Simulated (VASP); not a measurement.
# Ta2O5 (I4mm) in VASP: notebook, part 2 of 2

VASP 6.6.1. The steps go on from the part before.

## 4. Single point, r2SCAN

The input, POSCAR:

```
Ta2O5
1.0
   -2.6235558929      2.6235558929      4.7757106040
    2.6235558929     -2.6235558929      4.7757106040
    2.6235558929      2.6235558929     -4.7757106040
Ta O
2 5
Direct
    0.1972472310      0.1972472310      0.0000000000
    0.8027527690      0.8027527690      0.0000000000
   -0.0104696461     -0.0104696461      0.0000000000
    0.4895303539     -0.0104696461      0.0000000000
   -0.0104696461      0.4895303539      0.0000000000
   -0.0104696461     -0.0104696461      0.5000000000
    0.4895303539      0.4895303539      0.5000000000
```

The input, INCAR.step1:

```
SYSTEM = Ta2O5
PREC = Accurate ; ENCUT = 520
ISMEAR = 0 ; SIGMA = 0.05
LREAL = .False. ; LASPH = .True.
NELM = 100 ; NBANDS = 35
GGA = PE ; ALGO = Normal
EDIFF = 1E-4 ; LWAVE = .True.
LCHARG = .False.
```

The input, INCAR.step2:

```
SYSTEM = Ta2O5
PREC = Accurate ; ENCUT = 520
EDIFF = 1E-6 ; ISMEAR = 0
SIGMA = 0.05 ; LREAL = .False.
LASPH = .True. ; NELM = 100
ALGO = Normal ; ISIF = 2
LWAVE = .False. ; LCHARG = .False.
METAGGA = R2SCAN ; LMIXTAU = .True.
NBANDS = 35 ; ISTART = 1
```

The input, KPOINTS:

```
Automatic mesh
0
Gamma
  8 8 8
  0 0 0
```

Potentials or basis: VASP PAW PBE potentials, release 64 (Ta_pv, O).

On the command line:

```bash
> cat potpaw_PBE.64/Ta_pv/POTCAR potpaw_PBE.64/O/POTCAR > POTCAR
> cp INCAR.step1 INCAR
> mpirun -np 1 vasp_std > vasp.out
> cp INCAR.step2 INCAR
> mpirun -np 1 vasp_std > vasp.out
```

OUTCAR:

```text
SYSTEM = Ta2O5
   PREC = Accurate
   ENCUT = 520
   EDIFF = 1E-6
   ISMEAR = 0
   LREAL = .False.
   LASPH = .True.
   NELM = 100
   ISIF = 2
   METAGGA = R2SCAN
   ISTART = 1

 ion  position               nearest neighbor table
   1  0.197  0.197  0.000-   4 1.90   5 1.90   6 1.90   7 1.90   3 1.98
   2  0.803  0.803  0.000-   3 1.78   4 1.95   5 1.95   6 1.95   7 1.95
   3  0.990  0.990  0.000-   2 1.78   1 1.98
   4  0.490  0.990  0.000-   1 1.90   2 1.95
   5  0.990  0.490  0.000-   1 1.90   2 1.95
   6  0.990  0.990  0.500-   1 1.90   2 1.95
   7  0.490  0.490  0.500-   1 1.90   2 1.95

  LATTYP: Found a body centered tetragonal cell.
 ALAT       =     5.2471117858
 C/A-ratio  =     1.8203197488

  Lattice vectors:

 A1 = (  -2.6235558929,   2.6235558929,   4.7757106040)
 A2 = (   2.6235558929,  -2.6235558929,   4.7757106040)
 A3 = (   2.6235558929,   2.6235558929,  -4.7757106040)

Analysis of symmetry for initial positions (statically):
=====================================================================
 Subroutine PRICEL returns:
 Original cell was already a primitive cell.

[... 178 lines left out ...]
  energy without entropy =     -147.11412495  energy(sigma->0) =     -147.11412495

 E-fermi :  -0.0837     XC(G=0):  -8.6151

 val. band max:       -0.3697468797   @ k =   0.0000   0.0000   0.0000
 cond. band min:       1.7459310361   @ k =   0.0000   0.0000   0.0000
 fundamental gap:      2.1156779158
 Fermi energy:        -0.0837170222

 k-point     1 :       0.0000    0.0000    0.0000
  band No.  band energies     occupation
      1     -36.9032      2.00000
      2     -36.6909      2.00000
      3     -36.5699      2.00000
      4     -36.5699      2.00000
      5     -36.4197      2.00000
      6     -36.4197      2.00000
[... 901 lines left out ...]
     34       5.8844      0.00000
     35       6.5294      0.00000

 [... further k-points ...]
[... 5 lines left out ...]
  --------------------------------------------------------------------------------------
  -------------------------------------------------------------------------------------
  Total        1.2600108      1.2600108      2.3646857      0.0000000     -0.0000000      0.0000000
  in kB       15.3534582     15.3534582     28.8141211      0.0000000     -0.0000000      0.0000000
  external PRESSURE =      19.8403459 kB  Pullay stress =       0.0000000 kB

 VOLUME and BASIS-vectors are now :
 -----------------------------------------------------------------------------
  energy-cutoff  :      520.00
  volume of cell :      131.49
      direct lattice vectors                 reciprocal lattice vectors
    -2.623555893  2.623555893  4.775710604     0.000000000  0.190581036  0.104696461
     2.623555893 -2.623555893  4.775710604     0.190581036  0.000000000  0.104696461
     2.623555893  2.623555893 -4.775710604     0.190581036  0.190581036  0.000000000

 POSITION                                       TOTAL-FORCE (eV/Angst)
 -----------------------------------------------------------------------------------
      0.00000      0.00000      1.88399        -0.000000     -0.000000     -2.047606
      0.00000      0.00000      7.66743         0.000000     -0.000000     -3.694584
      0.00000      0.00000      9.45142         0.000000     -0.000000      3.457418
      1.31178     -1.31178      7.06357        -0.500619      0.500619      0.571193
     -1.31178      1.31178      7.06357         0.500619     -0.500619      0.571193
      1.31178      1.31178      7.06357        -0.500619     -0.500619      0.571193
      1.31178      1.31178      2.28786         0.500619      0.500619      0.571193
 -----------------------------------------------------------------------------------
    total drift:                               -0.000005     -0.000005      0.000366

  FREE ENERGIE OF THE ION-ELECTRON SYSTEM (eV)
  ---------------------------------------------------
  free  energy   TOTEN  =      -147.1141249519 eV

  energy  without entropy=     -147.1141249519  energy(sigma->0) =     -147.11412495
```

OSZICAR.step1:

```text
N       E                     dE             d eps       ncg     rms          rms(c)
DAV:   1     0.446011470155E+03    0.44601E+03   -0.27964E+04  4218   0.139E+03
DAV:   2    -0.517209884854E+02   -0.49773E+03   -0.48370E+03  5253   0.384E+02
DAV:   3    -0.825507250251E+02   -0.30830E+02   -0.30682E+02  4681   0.988E+01
DAV:   4    -0.829926139972E+02   -0.44189E+00   -0.44070E+00  5345   0.129E+01
DAV:   5    -0.829995774875E+02   -0.69635E-02   -0.69584E-02  4970   0.160E+00    0.530E+01
DAV:   6    -0.677192890879E+02    0.15280E+02   -0.71128E+01  4861   0.526E+01    0.191E+01
DAV:   7    -0.673702125809E+02    0.34908E+00   -0.39311E+00  4781   0.121E+01    0.138E+01
DAV:   8    -0.672482329695E+02    0.12198E+00   -0.54823E-01  5311   0.618E+00    0.321E+00
DAV:   9    -0.672349256313E+02    0.13307E-01   -0.44123E-02  4803   0.169E+00    0.529E-01
DAV:  10    -0.672370891901E+02   -0.21636E-02   -0.11237E-02  4419   0.633E-01    0.102E-01
DAV:  11    -0.672376996768E+02   -0.61049E-03   -0.83886E-04  4829   0.189E-01    0.598E-02
DAV:  12    -0.672378339490E+02   -0.13427E-03   -0.10740E-04  3206   0.730E-02    0.583E-02
DAV:  13    -0.672378296693E+02    0.42797E-05   -0.54064E-05  3291   0.685E-02
   1 F= -.67237830E+02 E0= -.67237830E+02  d E =-.166048E-14
```

Run time: 50 min. Hardware: 1 thread of Oxide Virtual Turin-like, shared host; peak memory 0.46 GiB.

Results:

| Item | Value |
| --- | --- |
| Free energy | -147.1141 eV |
| Pressure | 2.0 GPa |
| Largest force | 3.695 eV/Å |
| Band gap on the k mesh | 2.12 eV |

Forces on the atoms (eV/Å):
```
Ta   0.000  0.000 -2.048
Ta   0.000  0.000 -3.695
O    0.000  0.000  3.457
O   -0.501  0.501  0.571
O    0.501 -0.501  0.571
O   -0.501 -0.501  0.571
O    0.501  0.501  0.571
```

Stress tensor (GPa, compression positive):
```
1.54 0.00 0.00
0.00 1.54 0.00
0.00 0.00 2.88
```

Caveat: the cell differs from its parent crystal (all O atoms moved -0.100 Å, as atom 3 towards its neighbour atom 1 (Ta) at 1.884 Å); the PAW data sets were made with another functional, which shifts forces and pressure a little; spin-orbit coupling is left out, which moves the levels of the heavy elements. A k mesh can miss the band edges.

## 5. Summary

| cell | gap on the mesh (eV) | pressure (GPa) | largest force (eV/Å) |
| --- | --- | --- | --- |
| as given, atomic positions A | 2.12 | 1.3 | 1.62 |
| as given, atomic positions B | 2.12 | 1.1 | 0.80 |
| as given, atomic positions C | 2.12 | 2.0 | 3.69 |

Alike in all rows: task single point; level r2SCAN; potentials or basis VASP PAW PBE potentials, release 64 (Ta_pv, O); no spin polarisation; k mesh 8 × 8 × 8; cutoff (eV) 520; smearing gaussian 0.05 eV.

Caveats: the PAW data sets were made with another functional, which shifts forces and pressure a little; spin-orbit coupling is left out, which moves the levels of the heavy elements.

Absolute energies hang on the potentials; compare differences alone.
